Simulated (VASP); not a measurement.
# Co3W (Pm-3m) in VASP: a series of runs

Co3W is run at these levels: PBEsol; tasks: single point.

Program: VASP 6.6.1. These are calculated values, not measurements. Logs are shortened: lines on timing, memory, paths and dates and some standing lists are left out, and cuts for length are marked.

## 1. The cell of the first run

The structure is cubic, space group Pm-3m (No. 221). The conventional cell has a = 3.567 Å, b = 3.567 Å, c = 3.567 Å, α = 90.00°, β = 90.00°, γ = 90.00°. Within 3.3 Å of Co (site symmetry 4/mmm) lie 8 Co at 2.52 Å and 4 W at 2.52 Å. Within 3.3 Å of W (site symmetry m-3m) lie 12 Co at 2.52 Å.

## 2. Single point, PBEsol, collinear spin, zero start

File INCAR:

```
PREC = Accurate
ENCUT = 600
EDIFF = 1E-6
ISMEAR = -1
SIGMA = 0.1
LREAL = F
LASPH = T
NELM = 200
ALGO = Normal
ISIF = 2
LWAVE = F
LCHARG = F
ISPIN = 2
MAGMOM = 0 0 0 0
LORBIT = 11
NUPDOWN = 0.0
LMAXMIX = 4
GGA = PS
NBANDS = 32
GGA_COMPAT = F
```

File KPOINTS:

```
Automatic mesh
0
Gamma
  7 7 7
```

File POSCAR:

```
Co3W
1.0
    3.5668730000      0.0000000000      0.0000000000
    0.0000000000      3.5668730000      0.0000000000
    0.0000000000      0.0000000000      3.5668730000
Co W
3 1
Direct
    0.5000000000      0.5000000000      0.0000000000
    0.0000000000      0.5000000000      0.5000000000
    0.5000000000      0.0000000000      0.5000000000
    0.0000000000      0.0000000000      0.0000000000
```

Potentials or basis: VASP PAW PBE potentials, release 64 (Co, W_sv).

Command:

```
cat potpaw_PBE.64/Co/POTCAR potpaw_PBE.64/W_sv/POTCAR > POTCAR
mpirun -np 1 vasp_std > vasp.out
```

OUTCAR:

```text
PREC = Accurate
   ENCUT = 600
   EDIFF = 1E-6
   ISMEAR = -1
   LREAL = F
   LASPH = T
   NELM = 200
   ISIF = 2
   ISPIN = 2
   LORBIT = 11
   NUPDOWN = 0.0
   GGA = PS

 ion  position               nearest neighbor table
   1  0.500  0.500  0.000-   2 2.52   3 2.52   4 2.52   2 2.52   3 2.52   3 2.52   4 2.52   3 2.52
                             2 2.52   4 2.52   2 2.52   4 2.52
   2  0.000  0.500  0.500-   1 2.52   3 2.52   4 2.52   1 2.52   4 2.52   3 2.52   4 2.52   4 2.52
                             1 2.52   3 2.52   1 2.52   3 2.52
   3  0.500  0.000  0.500-   1 2.52   2 2.52   4 2.52   1 2.52   4 2.52   1 2.52   2 2.52   1 2.52
                             2 2.52   4 2.52   4 2.52   2 2.52
   4  0.000  0.000  0.000-   1 2.52   2 2.52   3 2.52   2 2.52   3 2.52   1 2.52   2 2.52   2 2.52
                             1 2.52   3 2.52   3 2.52   1 2.52

  LATTYP: Found a simple cubic cell.
 ALAT       =     3.5668730000

  Lattice vectors:

 A1 = (   3.5668730000,   0.0000000000,   0.0000000000)
 A2 = (   0.0000000000,   3.5668730000,   0.0000000000)
 A3 = (   0.0000000000,   0.0000000000,   3.5668730000)

Analysis of symmetry for initial positions (statically):
=====================================================================
 Subroutine PRICEL returns:
 Original cell was already a primitive cell.

 Routine SETGRP: Setting up the symmetry group for a
 simple cubic supercell.

 Subroutine GETGRP returns: Found 48 space group operations
 (whereof 48 operations were pure point group operations)
 out of a pool of 48 trial point group operations.

The static configuration has the point symmetry O_h .

Analysis of symmetry for dynamics (positions and initial velocities):
=====================================================================
 Subroutine PRICEL returns:
 Original cell was already a primitive cell.

 Routine SETGRP: Setting up the symmetry group for a
 simple cubic supercell.

 Subroutine GETGRP returns: Found 48 space group operations
 (whereof 48 operations were pure point group operations)
 out of a pool of 48 trial point group operations.

The dynamic configuration has the point symmetry O_h .

Analysis of structural, dynamic, and magnetic symmetry:
=====================================================================
 Subroutine PRICEL returns:
 Original cell was already a primitive cell.

 Routine SETGRP: Setting up the symmetry group for a
 simple cubic supercell.

 Subroutine GETGRP returns: Found 48 space group operations
 (whereof 48 operations were pure point group operations)
 out of a pool of 48 trial point group operations.

The overall configuration has the point symmetry O_h .

 Subroutine INISYM returns: Found 48 space group operations
 (whereof 48 operations are pure point group operations),
 and found     1 'primitive' translations

----------------------------------------------------------------------------------------

                                     Primitive cell

  volume of cell :      45.3798

  direct lattice vectors                    reciprocal lattice vectors
     3.566873000  0.000000000  0.000000000     0.280357613  0.000000000  0.000000000
     0.000000000  3.566873000  0.000000000     0.000000000  0.280357613  0.000000000
     0.000000000  0.000000000  3.566873000     0.000000000  0.000000000  0.280357613

  length of vectors
     3.566873000  3.566873000  3.566873000     0.280357613  0.280357613  0.280357613

  position of ions in fractional coordinates (direct lattice)
     0.500000000  0.500000000  0.000000000
     0.000000000  0.500000000  0.500000000
     0.500000000  0.000000000  0.500000000
     0.000000000  0.000000000  0.000000000

  ion indices of the primitive-cell ions
   primitive index   ion index
                 1           1
                 2           2
                 3           3
                 4           4

----------------------------------------------------------------------------------------

 KPOINTS: Automatic mesh

Automatic generation of k-mesh.
 Grid dimensions read from file:
 generate k-points for:    7    7    7

 Generating k-lattice:

  Cartesian coordinates                     Fractional coordinates (reciprocal lattice)
     0.040051088  0.000000000  0.000000000     0.142857143  0.000000000  0.000000000
     0.000000000  0.040051088  0.000000000     0.000000000  0.142857143  0.000000000
     0.000000000  0.000000000  0.040051088     0.000000000  0.000000000  0.142857143

  Length of vectors
     0.040051088  0.040051088  0.040051088

  Shift w.r.t. Gamma in fractional coordinates (k-lattice)
     0.000000000  0.000000000  0.000000000

 Subroutine IBZKPT returns following result:
 ===========================================

 Found     20 irreducible k-points:

 Following reciprocal coordinates:
            Coordinates               Weight
  0.000000  0.000000  0.000000      1.000000
  0.142857  0.000000  0.000000      6.000000
  0.285714  0.000000  0.000000      6.000000
  0.428571  0.000000  0.000000      6.000000
  0.142857  0.142857  0.000000     12.000000
  0.285714  0.142857  0.000000     24.000000
[... 12 lines left out ...]
  0.428571  0.428571  0.285714     24.000000
  0.428571  0.428571  0.428571      8.000000
   k-points           NKPTS =     20   k-points in BZ     NKDIM =     20   number of bands    NBANDS=     32
   number of dos      NEDOS =    301   number of ions     NIONS =      4
   total plane-waves  NPLWV =  21952
   dimension x,y,z NGX =    28 NGY =   28 NGZ =   28
   dimension x,y,z NGXF=    56 NGYF=   56 NGZF=   56
   ions per type =               3   1
   NGX,Y,Z   is equivalent  to a cutoff of  13.05, 13.05, 13.05 a.u.
   NGXF,Y,Z  is equivalent  to a cutoff of  26.10, 26.10, 26.10 a.u.
 SYSTEM =  unknown system
   PREC   = accura    normal or accurate (medium, high low for compatibility)
   ISTART =      0    job   : 0-new  1-cont  2-samecut
   ICHARG =      2    charge: 1-file 2-atom 10-const
   ISPIN  =      2    spin polarized calculation?
   LNONCOLLINEAR =      F non collinear calculations
   LSORBIT =      F    spin-orbit coupling
   LASPH  =      T    aspherical Exc in radial PAW
   ENCUT  =  600.0 eV  44.10 Ry    6.64 a.u.   7.12  7.12  7.12*2*pi/ulx,y,z
   NELM   =    200;   NELMIN=  2; NELMDL= -5     # of ELM steps
   EDIFF  = 0.1E-05   stopping-criterion for ELM
   LREAL  =      F    real-space projection
   EDIFFG = 0.1E-04   stopping-criterion for IOM
   NSW    =      0    number of steps for IOM
   IBRION =     -1    ionic relax: 0-MD 1-quasi-New 2-CG
   NFREE  =      0    steps in history (QN), initial steepest desc. (CG)
   ISIF   =      2    stress and relaxation
   ISYM   =      2    0-nonsym 1-usesym 2-fastsym
   POTIM  = 0.5000    time-step for ionic-motion
   TEBEG  =    0.0;   TEEND  =   0.0 temperature during run
   PSTRESS=    0.0 pullay stress
   NELECT =      41.0000    total number of electrons
   NUPDOWN=       0.0000    fix difference up-down
   EMIN   =  10.00;   EMAX   =-10.00  energy-range for DOS
   EFERMI =   0.00;   METHOD = LEGACY
   ISMEAR =    -1;   SIGMA  =   0.10  broadening in eV -4-tet -1-fermi 0-gaus
   EFERMI_NEDOS =   21; number of points for ismear=-14 and -15
   IALGO  =     38    algorithm
   IMIX   =      4    mixing-type and parameters
     AMIX     =   0.40;   BMIX     =  1.00
     AMIX_MAG =   1.60;   BMIX_MAG =  1.00
  volume/ion in A,a.u.               =      11.34        76.56
  Fermi-wavevector in a.u.,A,eV,Ry     =   1.582639  2.990754 34.079132  2.504746
  Thomas-Fermi vector in A             =   2.682531
   LORBIT       =     11    0 simple, 1 ext, 2 COOP (PROOUT), +10 PAW based schemes
   GGA     = PS    functional components
   LHFCALC =     F    Hartree Fock is set to
   AEXX    =    0.0000 exact exchange contribution
   IVDW    =     0    specifies the selected vdW correction
   LEPSILON=     F    determine dielectric tensor
   LRPA    =     F    only Hartree local field effects (RPA)
 spin polarized calculation
  energy-cutoff  :      600.00
  volume of cell :       45.38
 maximum number of plane-waves:      1528
   NGX = 15   NGY = 15   NGZ = 15

 number of electron      41.0000030 magnetization      -0.0000000

 number of electron      41.0000030 magnetization       0.0000000

 Free energy of the ion-electron system (eV)
  ---------------------------------------------------
  ext. energy  EPLUGINS =         0.00000000
  ---------------------------------------------------
  free energy    TOTEN  =       -37.44068856 eV

  energy without entropy =      -37.32641251  energy(sigma->0) =      -37.38355054

 E-fermi :  11.4016     XC(G=0): -14.0280

 val. band max:       11.3924637388   @ k =   0.2857   0.2857   0.1429
 cond. band min:      11.4224365142   @ k =   0.4286   0.1429   0.1429
 fundamental gap:      0.0299727754
 Fermi energy:        11.4016110129

 spin component 1

 k-point     1 :       0.0000    0.0000    0.0000
  band No.  band energies     occupation
      1     -63.0323      1.00000
      2     -27.2229      1.00000
      3     -27.2229      1.00000
      4     -27.2229      1.00000
      5       1.8533      1.00000
      6       5.4088      1.00000
[... 689 lines left out ...]
     31      21.3424      0.00000
     32      21.8036      0.00000
 Fermi energy:        11.4016096774

 spin component 2

 k-point     1 :       0.0000    0.0000    0.0000
  band No.  band energies     occupation
      1     -63.0323      1.00000
      2     -27.2229      1.00000
      3     -27.2229      1.00000
      4     -27.2229      1.00000
      5       1.8533      1.00000
      6       5.4088      1.00000
[... 689 lines left out ...]
     31      21.3424      0.00000
     32      21.8036      0.00000

------------------------ aborting loop because EDIFF is reached ----------------------------------------

  FORCE on cell =-STRESS in cart. coord.  units (eV):
  Direction    XX          YY          ZZ          XY          YZ          ZX
  --------------------------------------------------------------------------------------
  -------------------------------------------------------------------------------------
  Total       -1.2245794     -1.2245794     -1.2245794     -0.0000000     -0.0000000     -0.0000000
  in kB      -43.2349148    -43.2349148    -43.2349148     -0.0000000     -0.0000000     -0.0000000
  external PRESSURE =     -43.2349148 kB  Pullay stress =       0.0000000 kB

 VOLUME and BASIS-vectors are now :
 -----------------------------------------------------------------------------
  energy-cutoff  :      600.00
  volume of cell :       45.38
      direct lattice vectors                 reciprocal lattice vectors
     3.566873000  0.000000000  0.000000000     0.280357613  0.000000000  0.000000000
     0.000000000  3.566873000  0.000000000     0.000000000  0.280357613  0.000000000
     0.000000000  0.000000000  3.566873000     0.000000000  0.000000000  0.280357613

 POSITION                                       TOTAL-FORCE (eV/Angst)
 -----------------------------------------------------------------------------------
      1.78344      1.78344      0.00000         0.000000      0.000000      0.000000
      0.00000      1.78344      1.78344         0.000000      0.000000      0.000000
      1.78344      0.00000      1.78344         0.000000      0.000000      0.000000
      0.00000      0.00000      0.00000         0.000000      0.000000      0.000000
 -----------------------------------------------------------------------------------
    total drift:                                0.000000      0.000000      0.000000

  FREE ENERGIE OF THE ION-ELECTRON SYSTEM (eV)
  ---------------------------------------------------
  free  energy   TOTEN  =       -37.4406885640 eV

  energy  without entropy=      -37.3264125132  energy(sigma->0) =      -37.38355054

 total charge

# of ion       s       p       d       tot
------------------------------------------
    1        0.516   0.604   7.376   8.496
    2        0.516   0.604   7.376   8.496
    3        0.516   0.604   7.376   8.496
    4        2.451   6.340   3.293  12.083
--------------------------------------------------
tot          3.998   8.150  25.422  37.570

 magnetization (x)

# of ion       s       p       d       tot
------------------------------------------
    1        0.000  -0.000   0.000   0.000
    2        0.000  -0.000   0.000   0.000
    3        0.000  -0.000   0.000   0.000
    4       -0.000  -0.000  -0.000  -0.000
--------------------------------------------------
tot          0.000  -0.000   0.000   0.000
```

Wall time 28 s (1 thread of Intel Xeon 6975P-C (Granite Rapids), shared host); peak memory 0.2 GiB.

Results:

* Free energy: -37.4407 eV
* Pressure: -4.3 GPa
* Net moment: 0.00 μB per cell
* Valence electrons inside the program's atomic spheres: Co 8.50; W 12.08

Caveat: the cell stands under tension; the PAW data sets were made with another functional, which shifts forces and pressure a little; spin-orbit coupling is left out, which moves the levels of the heavy elements; the total moment is fixed, so each spin has its own Fermi level.

## 3. Single point, PBEsol, collinear spin, ferromagnetic start

INCAR: that of step 2 with these lines changed.

```diff
@@ -11,9 +11,11 @@
 LWAVE = F
-LCHARG = F
+LCHARG = T
 ISPIN = 2
-MAGMOM = 0 0 0 0
+MAGMOM = 0.81 0.81 0.81 0.04
 LORBIT = 11
-NUPDOWN = 0.0
+NUPDOWN = 2.2
 LMAXMIX = 4
 GGA = PS
+LELF = T
+LVHAR = T
 NBANDS = 32
```

File KPOINTS:

```
regular mesh
0
Gamma
  7 7 7
```

POSCAR is that of step 2.

Potentials or basis: VASP PAW PBE potentials, release 64 (Co, W_sv).

Command:

```
cat potpaw_PBE.64/Co/POTCAR potpaw_PBE.64/W_sv/POTCAR > POTCAR
mpirun -np 1 vasp_std > vasp.out
```

It took 30 s on 1 thread of Intel Xeon 6975P-C (Granite Rapids), shared host; peak memory 0.2 GiB.

It converged, with:

```
Free energy                                           : -37.0821 eV
Pressure                                              : 0.0 GPa
Net moment                                            : 2.20 μB per cell
Site moments                                          : Co +0.72; W +0.04 μB
Valence electrons inside the program's atomic spheres : Co 8.48; W 12.12
```

Caveat: the PAW data sets were made with another functional, which shifts forces and pressure a little; spin-orbit coupling is left out, which moves the levels of the heavy elements; the total moment is fixed, so each spin has its own Fermi level.

[end of part 1 of 2]
